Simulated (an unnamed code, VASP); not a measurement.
# Cross-check of Si (Silicon) between VASP and the unnamed code, part 2 of 2

Wanted: the spread between two codes on one cell, functional and k mesh. The structure shown comes from an earlier run, which isn't shown and may have moved the atoms alone.

VASP 6.6.1 and the unnamed code.

So far: The starting structure; the unnamed code: elastic constants, LDA.

## (3) VASP: elastic constants, LDA

Level of this step: LDA; plane waves and PAW (Si) (VASP).

The same cell, functional (in two slightly different forms), mesh and smearing now go to VASP, with its own data sets.

Lines of VASP's logs that name or quote its potential files are left out.

Contents of INCAR:

```
SYSTEM = Si
PREC = Accurate
ENCUT = 500
EDIFF = 1E-08
NELM = 120
ISMEAR = 0
SIGMA = 0.02
LREAL = .FALSE.
ALGO = Normal
GGA = PW92
NBANDS = 10
LORBIT = 11
LWAVE = .FALSE.
LCHARG = .FALSE.
ISIF = 3
IBRION = 6
NFREE = 2
POTIM = 0.015
NSW = 1
LASPH = .TRUE.
GGA_COMPAT = .FALSE.
EFERMI = MIDGAP
```

Contents of POSCAR:

```
Si
1.0
    0.0000000000      2.7009737044      2.7009737044
    2.7009737044      0.0000000000      2.7009737044
    2.7009737044      2.7009737044      0.0000000000
Si
2
Direct
    0.0000000000      0.0000000000      0.0000000000
    0.2500000000      0.2500000000      0.2500000000
```

Contents of KPOINTS:

```
Automatic mesh
0
Gamma
10 10 10
0 0 0
```

PAW data sets: Si (LDA family, release 64).

Launch:

```console
$ mpirun -np 1 vasp_std
```

Numbers of over 12 decimals in the logs are rounded to 6 here.

The program printed:

```text
[banner, memory and clock lines left out]
running    1 mpi-ranks, on    1 nodes
 distrk:  each k-point on    1 cores,    1 groups
 distr:  one band on    1 cores,    1 groups

 POSCAR found type information on POSCAR Si
 POSCAR found :  1 types and       2 ions
|                                                                             |
|               ----> ADVICE to this user running VASP <----                  |
|                                                                             |
|     You enforced a specific xc type in the INCAR file but a different       |
|     [... a line on the potential file left out ...]
|     I HOPE YOU KNOW WHAT YOU ARE DOING!                                     |
|                                                                             |

 LDA part: xc-table for (Slater(with rela. corr.)+PW92), standard interpolation
 POSCAR, INCAR and KPOINTS ok, starting setup
 FFT: planning ... GRIDC
 FFT: planning ... GRID_SOFT
 FFT: planning ... GRID
 WAVECAR not read
 entering main loop
       N       E                     dE             d eps       ncg     rms          rms(c)
DAV:   1     0.516093278302E+01    0.51609E+01   -0.30835E+03   940   0.597E+02
DAV:   2    -0.116823654127E+02   -0.16843E+02   -0.16054E+02  1354   0.846E+01
DAV:   3    -0.121818715223E+02   -0.49951E+00   -0.49789E+00  1194   0.127E+01
DAV:   4    -0.121857912348E+02   -0.39197E-02   -0.39190E-02  1176   0.137E+00
DAV:   5    -0.121858251730E+02   -0.33938E-04   -0.33937E-04  1218   0.112E-01    0.510E+00
DAV:   6    -0.119982942622E+02    0.18753E+00   -0.11643E-01  1060   0.144E+00    0.305E+00
DAV:   7    -0.119136989147E+02    0.84595E-01   -0.20370E-01  1064   0.196E+00    0.248E-01
DAV:   8    -0.119138109081E+02   -0.11199E-03   -0.74693E-03  1058   0.516E-01    0.793E-02
DAV:   9    -0.119137850612E+02    0.25847E-04   -0.21635E-04  1178   0.853E-02    0.616E-02
DAV:  10    -0.119137901773E+02   -0.51160E-05   -0.14145E-05  1072   0.240E-02    0.307E-02
DAV:  11    -0.119137901206E+02    0.56708E-07   -0.73846E-07  1158   0.513E-03    0.232E-03
DAV:  12    -0.119137901223E+02   -0.17831E-08   -0.12190E-08   968   0.745E-04
   1 F= -.11913790E+02 E0= -.11913790E+02  d E =-.866790E-60
[... from here on, the cycles between the ionic steps are left out ...]
   2 F= -.11909362E+02 E0= -.11909362E+02  d E =-.316465E-47
   3 F= -.11909293E+02 E0= -.11909293E+02  d E =-.167641E-23
   7 F= -.11909293E+02 E0= -.11909293E+02  d E =-.167681E-23
   8 F= -.11910866E+02 E0= -.11910866E+02  d E =-.844619E-54
   9 F= -.11910866E+02 E0= -.11910866E+02  d E =-.840317E-54
  10 F= -.11910866E+02 E0= -.11910866E+02  d E =-.847097E-54
  11 F= -.11910866E+02 E0= -.11910866E+02  d E =-.840751E-54
  12 F= -.11910866E+02 E0= -.11910866E+02  d E =-.846125E-54
  13 F= -.11910866E+02 E0= -.11910866E+02  d E =-.841888E-54
  14 F= -.11912262E+02 E0= -.11912262E+02  d E =-.289396E-43
 Finite differences progress:
  Degree of freedom:   7/  7
  Displacement:        1/  2
  Total:              13/ 14
 bond charge predicted
       N       E                     dE             d eps       ncg     rms          rms(c)
DAV:   1    -0.119118521639E+02    0.40959E-03   -0.12976E-01  3434   0.189E+00    0.150E-01
DAV:   2    -0.119123584670E+02   -0.50630E-03   -0.63892E-03  4168   0.542E-01    0.785E-02
DAV:   3    -0.119122650599E+02    0.93407E-04   -0.17623E-04  3964   0.803E-02    0.124E-02
DAV:   4    -0.119122629410E+02    0.21190E-05   -0.22389E-05  4106   0.291E-02    0.502E-03
DAV:   5    -0.119122618031E+02    0.11378E-05   -0.26546E-06  4084   0.905E-03    0.151E-03
DAV:   6    -0.119122617622E+02    0.40983E-07   -0.62750E-07  4038   0.447E-03    0.645E-04
DAV:   7    -0.119122617504E+02    0.11771E-07   -0.57631E-08  3844   0.134E-03    0.225E-04
DAV:   8    -0.119122617507E+02   -0.29934E-09   -0.46466E-09  1946   0.457E-04
  15 F= -.11912262E+02 E0= -.11912262E+02  d E =-.289598E-43
 Finite differences progress:
  Degree of freedom:   7/  7
  Displacement:        2/  2
  Total:              14/ 14
```

Parts of OUTCAR (step 3):

```text
ion  position               nearest neighbor table
   1  0.000  0.000  0.000-   2 2.34   2 2.34   2 2.34   2 2.34
   2  0.250  0.250  0.250-   1 2.34   1 2.34   1 2.34   1 2.34

  LATTYP: Found a face centered cubic cell.
 ALAT       =     5.4019474088

 Subroutine GETGRP returns: Found 48 space group operations
 (whereof 24 operations were pure point group operations)

The static configuration has the point symmetry T_d .
 The point group associated with its full space group is O_h .

 Found     47 irreducible k-points:

   k-points           NKPTS =     47   k-points in BZ     NKDIM =     47   number of bands    NBANDS=     10

   dimension x,y,z NGX =    28 NGY =   28 NGZ =   28
   dimension x,y,z NGXF=    56 NGYF=   56 NGZF=   56

   ENCUT  =  500.0 eV  36.75 Ry    6.06 a.u.   6.96  6.96  6.96*2*pi/ulx,y,z

   NELECT =       8.0000    total number of electrons

 k-points in reciprocal lattice and weights: Automatic mesh
   0.00000000  0.00000000  0.00000000       0.001
   0.10000000  0.00000000  0.00000000       0.008
   0.20000000  0.00000000  0.00000000       0.008
   0.30000000  0.00000000  0.00000000       0.008
   0.40000000  0.00000000  0.00000000       0.008
   0.50000000  0.00000000  0.00000000       0.004
   0.10000000  0.10000000  0.00000000       0.006
   0.20000000  0.10000000  0.00000000       0.024
   0.30000000  0.10000000  0.00000000       0.024
[...]
-0.30000000  0.40000000  0.20000000       0.024
  -0.30000000  0.50000000  0.20000000       0.012

 average (electrostatic) potential at core
       1 -84.7207       2 -84.7207

 E-fermi :   6.2015

 k-point     1 :       0.0000    0.0000    0.0000
  band No.  band energies     occupation
      1      -6.1272      2.00000
      2       5.8663      2.00000
      3       5.9394      2.00000
      4       6.0115      2.00000
      5       8.4286      0.00000
      6       8.4705      0.00000
      7       8.5139      0.00000
      8       9.3300      0.00000
      9      13.6762      0.00000
    ...

 k-point     2 :       0.1000    0.0000    0.0000
  band No.  band energies     occupation
      1      -5.9947      2.00000
      2       4.8126      2.00000
      3       5.6723      2.00000
      4       5.7626      2.00000
      5       8.4631      0.00000
      6       8.7479      0.00000
      7       8.8036      0.00000
      8      10.2498      0.00000
      9      13.3029      0.00000
    ...

 k-point     3 :       0.2000    0.0000    0.0000
  band No.  band energies     occupation
      1      -5.6037      2.00000
      2       2.9221      2.00000
      3       5.2969      2.00000
      4       5.3781      2.00000
      5       8.1056      0.00000
      6       9.2382      0.00000
      7       9.3078      0.00000
      8      11.9963      0.00000
      9      12.9719      0.00000
    ...

  Total       -0.0008350      0.0029582      0.0029582      0.0000000     -0.1491883      0.0000000
  in kB       -0.0339465      0.1202691      0.1202691      0.0000000     -6.0653297      0.0000000
  external PRESSURE =       0.0688639 kB  Pullay stress =       0.0000000 kB

  energy-cutoff  :      500.00
  volume of cell :       39.41
      direct lattice vectors                 reciprocal lattice vectors
     0.000000000  2.700973704  2.700973704    -0.185118426  0.185118426  0.185118426
     2.700973704  0.000000000  2.700973704     0.185118426 -0.185118426  0.185118426
     2.700973704  2.700973704  0.000000000     0.185118426  0.185118426 -0.185118426

 POSITION                                       TOTAL-FORCE (eV/Angst)
 -----------------------------------------------------------------------------------
     -0.01500      0.00000      0.00000         0.203737      0.000000      0.000000
      1.35049      1.35049      1.35049        -0.203737      0.000000      0.000000
 -----------------------------------------------------------------------------------
    total drift:                                0.000013      0.000000      0.000000

  FREE ENERGIE OF THE ION-ELECTRON SYSTEM (eV)
  ---------------------------------------------------
  free  energy   TOTEN  =       -11.9122617507 eV

  energy  without entropy=      -11.9122617507  energy(sigma->0) =      -11.91226175

  SYMMETRIZED ELASTIC MODULI (kBar)
 Direction    XX          YY          ZZ          XY          YZ          ZX
 --------------------------------------------------------------------------------
 XX        1612.2539    645.3223    645.3223      0.0000      0.0000      0.0000
 YY         645.3223   1612.2539    645.3223      0.0000      0.0000     -0.0000
 ZZ         645.3223    645.3223   1612.2539      0.0000      0.0000      0.0000
 XY           0.0000      0.0000      0.0000   1057.0733      0.0000      0.0000
 YZ           0.0000      0.0000      0.0000      0.0000   1057.0733      0.0000
 ZX           0.0000     -0.0000      0.0000      0.0000      0.0000   1057.0733
 --------------------------------------------------------------------------------

 Eigenvectors and eigenvalues of the dynamical matrix
 ----------------------------------------------------

   1 f  =   15.375166 THz    96.605020 2PiTHz  512.860349 cm-1    63.586551 meV
             X         Y         Z           dx          dy          dz
      0.000000  0.000000  0.000000     0.000000   -0.707107    0.000000
      1.350487  1.350487  1.350487     0.000000    0.707107    0.000000

   2 f  =   15.375166 THz    96.605020 2PiTHz  512.860349 cm-1    63.586551 meV
             X         Y         Z           dx          dy          dz
      0.000000  0.000000  0.000000    -0.707107    0.000000    0.000000
      1.350487  1.350487  1.350487     0.707107    0.000000    0.000000

   3 f  =   15.375166 THz    96.605020 2PiTHz  512.860349 cm-1    63.586551 meV
             X         Y         Z           dx          dy          dz
      0.000000  0.000000  0.000000     0.000000    0.000000   -0.707107
      1.350487  1.350487  1.350487     0.000000    0.000000    0.707107

   4 f  =    0.000000 THz     0.000000 2PiTHz    0.000000 cm-1     0.000000 meV
             X         Y         Z           dx          dy          dz
      0.000000  0.000000  0.000000     0.707107    0.000000    0.000000
      1.350487  1.350487  1.350487     0.707107    0.000000    0.000000

   5 f  =    0.000000 THz     0.000000 2PiTHz    0.000000 cm-1     0.000000 meV
             X         Y         Z           dx          dy          dz
      0.000000  0.000000  0.000000     0.000000    0.707107    0.000000
      1.350487  1.350487  1.350487     0.000000    0.707107    0.000000

   6 f  =    0.000000 THz     0.000000 2PiTHz    0.000000 cm-1     0.000000 meV
             X         Y         Z           dx          dy          dz
      0.000000  0.000000  0.000000     0.000000    0.000000    0.707107
      1.350487  1.350487  1.350487     0.000000    0.000000    0.707107

 ELASTIC MODULI CONTR FROM IONIC RELAXATION (kBar)
 Direction    XX          YY          ZZ          XY          YZ          ZX
 --------------------------------------------------------------------------------
 XX          -0.0000      0.0000      0.0000     -0.0000      0.0000      0.0000
 YY           0.0000     -0.0000      0.0000     -0.0000     -0.0000     -0.0000
 ZZ           0.0000      0.0000     -0.0000      0.0000     -0.0000      0.0000
 XY          -0.0000     -0.0000      0.0000   -296.1113      0.0000      0.0000
 YZ           0.0000     -0.0000     -0.0000      0.0000   -296.1113      0.0000
 ZX           0.0000     -0.0000      0.0000      0.0000      0.0000   -296.1113
 --------------------------------------------------------------------------------

 TOTAL ELASTIC MODULI (kBar)
 Direction    XX          YY          ZZ          XY          YZ          ZX
 --------------------------------------------------------------------------------
 XX        1612.2539    645.3223    645.3223      0.0000      0.0000      0.0000
 YY         645.3223   1612.2539    645.3223     -0.0000     -0.0000     -0.0000
 ZZ         645.3223    645.3223   1612.2539      0.0000     -0.0000      0.0000
 XY           0.0000     -0.0000      0.0000    760.9619      0.0000      0.0000
 YZ           0.0000     -0.0000     -0.0000      0.0000    760.9619      0.0000
 ZX           0.0000     -0.0000      0.0000      0.0000      0.0000    760.9619
 --------------------------------------------------------------------------------

 total charge
# of ion       s       p       d       tot
------------------------------------------
    1        0.758   0.958   0.000   1.716
    2        0.758   0.958   0.000   1.716
--------------------------------------------------
tot          1.517   1.916   0.000   3.433

[... 3 further parts left out ...]
```

The last energy, forces, stress and levels in OUTCAR belong to the last displaced cell, not to the cell of POSCAR.

Levels, forces or a CONTCAR printed for this step are those of its last displaced cell, not of the structure at rest.

## (4) Differences

Known differences besides the potentials themselves: the cutoff is 420 eV in the unnamed code and 500 eV in VASP; VASP's log shows a relativistic correction to its local exchange, the unnamed code's none; VASP takes each elastic constant from one size of strain, the unnamed code from those that its log lists. Total energies have different zeros and are not compared.

The two programs side by side:

| quantity | unnamed code | VASP | difference |
| --- | --- | --- | --- |
| C11 (GPa) | 160.9 | 161.2 | -0.18 % |
| C22 (GPa) | 160.9 | 161.2 | -0.18 % |
| C33 (GPa) | 160.9 | 161.2 | -0.18 % |
| C12 (GPa) | 64.3 | 64.5 | -0.33 % |
| C13 (GPa) | 64.3 | 64.5 | -0.33 % |
| C23 (GPa) | 64.3 | 64.5 | -0.33 % |
| C44 (GPa) | 75.5 | 76.1 | -0.78 % |
| C55 (GPa) | 75.5 | 76.1 | -0.78 % |
| C66 (GPa) | 75.5 | 76.1 | -0.78 % |

## (5) Results

```yaml
difference_in_c44_elastic_constants_lda: -0.78 %
```

In words: The difference in C44 is -0.78 % (elastic constants, LDA), within the 5 % picked in this series as the mark of a large difference. Such differences can come from data sets, numerical settings and the points named under the comparisons, not from the functional's error against experiment.

[Lines on the potential files, build, host, timing and source positions are cut from VASP's logs without a mark.]

[Logs are printed without paths, hosts, clocks, repeated set-up lines and the standing remarks that a program may print on its own settings, such as how far it seeks lower states.]

[Hosts, paths, dates, database ids (printed as entryN), source tags and the programs' standing remarks are cut or masked in the printed files.]

[VASP runs that did not converge can be left out without a line of their own.]
